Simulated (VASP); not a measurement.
# LuTlO2 (R-3m) in VASP: settings compared, part 2 of 2

VASP 6.6.1. The steps go on from the part before.

## Step 3: Single point, PBEsol

INCAR reads:

```
SYSTEM = LuTlO2
PREC = Accurate
ENCUT = 600
EDIFF = 1E-6
ISMEAR = 1
SIGMA = 0.05
LREAL = .False.
LASPH = .True.
NELM = 120
ALGO = Normal
ISIF = 2
LWAVE = .False.
LCHARG = .False.
GGA = PS
NBANDS = 33
GGA_COMPAT = .False.
```

KPOINTS reads:

```
Automatic mesh
0
Gamma
  6 6 6
  0 0 0
```

POSCAR reads:

```
LuTlO2
1.0
    6.7968450000      0.0000000000      0.0000000000
    5.9434544960      3.2973399291      0.0000000000
    5.9434544960      1.5382361955      2.9165527622
Lu Tl O
1 1 2
Direct
    0.5000000000      0.5000000000      0.5000000000
    0.0000000000      0.0000000000      0.0000000000
    0.7775630000      0.7775630000      0.7775630000
    0.2224370000      0.2224370000      0.2224370000
```

Potentials or basis: VASP PAW PBE potentials, release 64 (Lu, Tl_d, O).

Started as:

```sh
$ cat potpaw_PBE.64/Lu/POTCAR potpaw_PBE.64/Tl_d/POTCAR potpaw_PBE.64/O/POTCAR > POTCAR
$ mpirun -np 1 vasp_std > vasp.out
```

OUTCAR:

```text
SYSTEM = LuTlO2
   PREC = Accurate
   ENCUT = 600
   EDIFF = 1E-6
   ISMEAR = 1
   LREAL = .False.
   LASPH = .True.
   NELM = 120
   ISIF = 2
   GGA = PS

 ion  position               nearest neighbor table
   1  0.500  0.500  0.500-   4 2.25   3 2.25   4 2.25   3 2.25   3 2.25   4 2.25   2 3.80   2 3.80
                             2 3.80   2 3.80   2 3.80   2 3.80
   2  0.000  0.000  0.000-   3 2.92   4 2.92   3 2.92   4 2.92   4 2.92   3 2.92   1 3.80   1 3.80
                             1 3.80   1 3.80   1 3.80   1 3.80
   3  0.778  0.778  0.778-   1 2.25   1 2.25   1 2.25   2 2.92   2 2.92   2 2.92
   4  0.222  0.222  0.222-   1 2.25   1 2.25   1 2.25   2 2.92   2 2.92   2 2.92

  LATTYP: Found a trigonal (rhomboedric) cell.
 ALAT       =     6.7968450000
 COS(alpha) =     0.8744431418

  Lattice vectors:

 A1 = (   6.7968450000,   0.0000000000,   0.0000000000)
 A2 = (   5.9434544960,   3.2973399291,   0.0000000000)
 A3 = (   5.9434544960,   1.5382361955,   2.9165527622)

Analysis of symmetry for initial positions (statically):
=====================================================================
 Subroutine PRICEL returns:
 Original cell was already a primitive cell.

 Routine SETGRP: Setting up the symmetry group for a
 trigonal (rhombohedral) supercell.

 Subroutine GETGRP returns: Found 12 space group operations
 (whereof 12 operations were pure point group operations)
 out of a pool of 12 trial point group operations.

The static configuration has the point symmetry D_3d.

Analysis of symmetry for dynamics (positions and initial velocities):
=====================================================================
 Subroutine PRICEL returns:
 Original cell was already a primitive cell.

 Routine SETGRP: Setting up the symmetry group for a
 trigonal (rhombohedral) supercell.

 Subroutine GETGRP returns: Found 12 space group operations
[... 119 lines left out ...]
   NUPDOWN=      -1.0000    fix difference up-down
   EMIN   =  10.00;   EMAX   =-10.00  energy-range for DOS
   EFERMI =   0.00;   METHOD = LEGACY
   ISMEAR =     1;   SIGMA  =   0.05  broadening in eV -4-tet -1-fermi 0-gaus
   EFERMI_NEDOS =   21; number of points for ismear=-14 and -15
   IALGO  =     38    algorithm
   IMIX   =      4    mixing-type and parameters
     AMIX     =   0.40;   BMIX     =  1.00
     AMIX_MAG =   1.60;   BMIX_MAG =  1.00
  volume/ion in A,a.u.               =      16.34       110.28
  Fermi-wavevector in a.u.,A,eV,Ry     =   1.497216  2.829328 30.499587  2.241656
  Thomas-Fermi vector in A             =   2.609133
   LORBIT       =      0    0 simple, 1 ext, 2 COOP (PROOUT), +10 PAW based schemes
   GGA     = PS    functional components
   LHFCALC =     F    Hartree Fock is set to
   AEXX    =    0.0000 exact exchange contribution
   IVDW    =     0    specifies the selected vdW correction
   LEPSILON=     F    determine dielectric tensor
   LRPA    =     F    only Hartree local field effects (RPA)
 non-spin polarized calculation
 Methfessel and Paxton  Order N= 1 SIGMA  =   0.05
  energy-cutoff  :      600.00
  volume of cell :       65.36
 maximum number of plane-waves:      2193
   NGX = 27   NGY = 27   NGZ = 27

 number of electron      50.0000005 magnetization

 Free energy of the ion-electron system (eV)
  ---------------------------------------------------
  ext. energy  EPLUGINS =         0.00000000
  ---------------------------------------------------
  free energy    TOTEN  =       -27.46963257 eV

  energy without entropy =      -27.46964599  energy(sigma->0) =      -27.46963705

 E-fermi :   3.4791     XC(G=0): -11.2294

 val. band max:        3.4369963883   @ k =   0.5000   0.5000   0.5000
 cond. band min:       4.3734815761   @ k =   0.5000   0.5000  -0.0000
 fundamental gap:      0.9364851878
 Fermi energy:         3.4790903925

 k-point     1 :       0.0000    0.0000    0.0000
  band No.  band energies     occupation
      1     -50.2969      2.00000
      2     -21.3668      2.00000
      3     -20.8192      2.00000
      4     -20.8192      2.00000
      5     -13.5419      2.00000
      6     -12.3311      2.00000
[... 853 lines left out ...]
     32      13.1606      0.00000
     33      13.7315      0.00000

 [... further k-points ...]
[... 5 lines left out ...]
  --------------------------------------------------------------------------------------
  -------------------------------------------------------------------------------------
  Total       -1.1290967     -0.9054676     -0.8952532     -0.0620331     -0.0096834     -0.0374149
  in kB      -27.6758394    -22.1943570    -21.9439873     -1.5205224     -0.2373551     -0.9170952
  external PRESSURE =     -23.9380612 kB  Pullay stress =       0.0000000 kB

 VOLUME and BASIS-vectors are now :
 -----------------------------------------------------------------------------
  energy-cutoff  :      600.00
  volume of cell :       65.36
      direct lattice vectors                 reciprocal lattice vectors
     6.796845000  0.000000000  0.000000000     0.147127086 -0.265196540 -0.159951924
     5.943454496  3.297339929  0.000000000     0.000000000  0.303274767 -0.159951924
     5.943454496  1.538236195  2.916552762     0.000000000  0.000000000  0.342870533

 POSITION                                       TOTAL-FORCE (eV/Angst)
 -----------------------------------------------------------------------------------
      9.34188      2.41779      1.45828         0.000000      0.000000      0.000000
      0.00000      0.00000      0.00000         0.000000      0.000000      0.000000
     14.52780      3.75997      2.26780        -0.170760     -0.044195     -0.026656
      4.15596      1.07561      0.64875         0.170760      0.044195      0.026656
 -----------------------------------------------------------------------------------
    total drift:                               -0.000000      0.000000      0.000000

  FREE ENERGIE OF THE ION-ELECTRON SYSTEM (eV)
  ---------------------------------------------------
  free  energy   TOTEN  =       -27.4696325724 eV

  energy  without entropy=      -27.4696459942  energy(sigma->0) =      -27.46963705
```

Wall time 4.5 min (1 thread of AMD EPYC 7R43 (Zen 3), shared host); peak memory 0.42 GiB.

Results:

| Item | Value |
| --- | --- |
| Free energy | -27.4696 eV |
| Pressure | -2.4 GPa |
| Largest force | 0.178 eV/Å |
| Band gap on the k mesh | 0.94 eV (least direct gap 1.27 eV) |

Forces in eV/Å, atoms in the order of the input:
```
Lu   0.000  0.000  0.000
Tl   0.000  0.000  0.000
O   -0.171 -0.044 -0.027
O    0.171  0.044  0.027
```

Stress tensor (GPa, compression positive):
```
-2.77 -0.15 -0.09
-0.15 -2.22 -0.02
-0.09 -0.02 -2.19
```

Caveat: the PAW data sets were made with another functional, which shifts forces and pressure a little; spin-orbit coupling is left out, which moves the levels of the heavy elements.

## Step 4: Single point, r2SCAN

POSCAR is that of step 3.

INCAR.step1 reads:

```
ALGO     = Normal         # electronic algorithm
EDIFF    = 1E-5           # SCF threshold, eV
ENCUT    = 660            # plane-wave cutoff, eV
GGA      = PE             # functional
GGA_COMPAT= F            
ISMEAR   = 1              # smearing method
LASPH    = T              # aspherical terms in the spheres
LCHARG   = F              # write CHGCAR
LREAL    = F              # projectors in reciprocal space
LWAVE    = T              # write WAVECAR
NBANDS   = 33             # bands
NELM     = 120            # most SCF steps
PREC     = Accurate       # precision mode
SIGMA    = 0.05           # smearing width, eV
```

INCAR.step2 reads:

```
ALGO     = Normal         # electronic algorithm
EDIFF    = 1E-6           # SCF threshold, eV
ENCUT    = 660            # plane-wave cutoff, eV
GGA_COMPAT= F            
ISIF     = 2              # what is computed and relaxed
ISMEAR   = 1              # smearing method
ISTART   = 1            
LASPH    = T              # aspherical terms in the spheres
LCHARG   = T              # write CHGCAR
LELF     = T              # ELF
LMIXTAU  = T            
LREAL    = F              # projectors in reciprocal space
LVHAR    = T            
LWAVE    = F              # write WAVECAR
METAGGA  = R2SCAN         # meta-GGA
NBANDS   = 33             # bands
NELM     = 120            # most SCF steps
PREC     = Accurate       # precision mode
SIGMA    = 0.05           # smearing width, eV
```

KPOINTS reads:

```
k-points
0
Gamma
  6 6 6
```

Started as:

```sh
$ cat potpaw_PBE.64/Lu/POTCAR potpaw_PBE.64/Tl_d/POTCAR potpaw_PBE.64/O/POTCAR > POTCAR
$ cp INCAR.step1 INCAR
$ mpirun -np 1 vasp_std > vasp.out
$ cp INCAR.step2 INCAR
$ mpirun -np 1 vasp_std > vasp.out
```

Wall time 31 min (1 thread of AMD EPYC 7R43 (Zen 3), shared host); peak memory 0.55 GiB.

Results (log left out):

| Quantity | Value |
| --- | --- |
| Free energy | -113.4723 eV |
| Pressure | -0.1 GPa |
| Largest force | 0.280 eV/Å |
| Band gap on the k mesh | 1.22 eV (least direct gap 1.55 eV) |

Forces on the atoms (eV/Å):
```
Lu   0.000  0.000  0.000
Tl   0.000  0.000  0.000
O   -0.268 -0.069 -0.042
O    0.268  0.069  0.042
```

Stress tensor (GPa, compression positive):
```
-0.59 -0.18 -0.11
-0.18  0.07 -0.03
-0.11 -0.03  0.10
```

Levels at points of the mesh, in eV from the valence-band top:
```csv
k point,band 22,band 23,band 24,band 25,band 26,band 27,band 28,band 29
"(0.00, 0.00, 0.00)",-2.17,-1.36,-0.60,-0.60,4.41,6.16,6.58,6.58
"(0.50, 0.00, 0.00)",-2.23,-1.83,-1.09,-0.16,1.39,5.13,5.80,7.58
"(0.50, 0.50, 0.00)",-1.99,-1.93,-1.36,-1.18,1.22,4.98,6.34,7.25
"(0.50, 0.50, 0.50)",-2.17,-0.56,-0.56,0.00,2.64,6.51,6.51,7.48
```

Caveat: the PAW data sets were made with another functional, which shifts forces and pressure a little; spin-orbit coupling is left out, which moves the levels of the heavy elements.

## Step 5: Overview

| level | cutoff (eV) | gap on the mesh (eV) | pressure (GPa) | largest force (eV/Å) |
| --- | --- | --- | --- | --- |
| BLYP | 600 | 1.07 | 7.2 | 0.46 |
| PBEsol | 600 | 0.94 | -2.4 | 0.18 |
| r2SCAN | 660 | 1.22 | -0.1 | 0.28 |

Alike in all rows: task single point; potentials or basis VASP PAW PBE potentials, release 64 (Lu, Tl_d, O); no spin polarisation; cell as given; k mesh 6 × 6 × 6; smearing methfessel-paxton 0.05 eV.

On the cell as given the gap runs from 0.94 eV (PBEsol) to 1.22 eV (r2SCAN). The pressure there spans -2.4 GPa (PBEsol) to 7.2 GPa (BLYP); a positive pressure means that this level wants a larger cell, a negative one a smaller.

Caveats: the PAW data sets were made with another functional, which shifts forces and pressure a little; spin-orbit coupling is left out, which moves the levels of the heavy elements; the cell stands under pressure (at least some runs).

Total energies depend on the potentials used, so only differences within one code and one set of settings carry meaning.
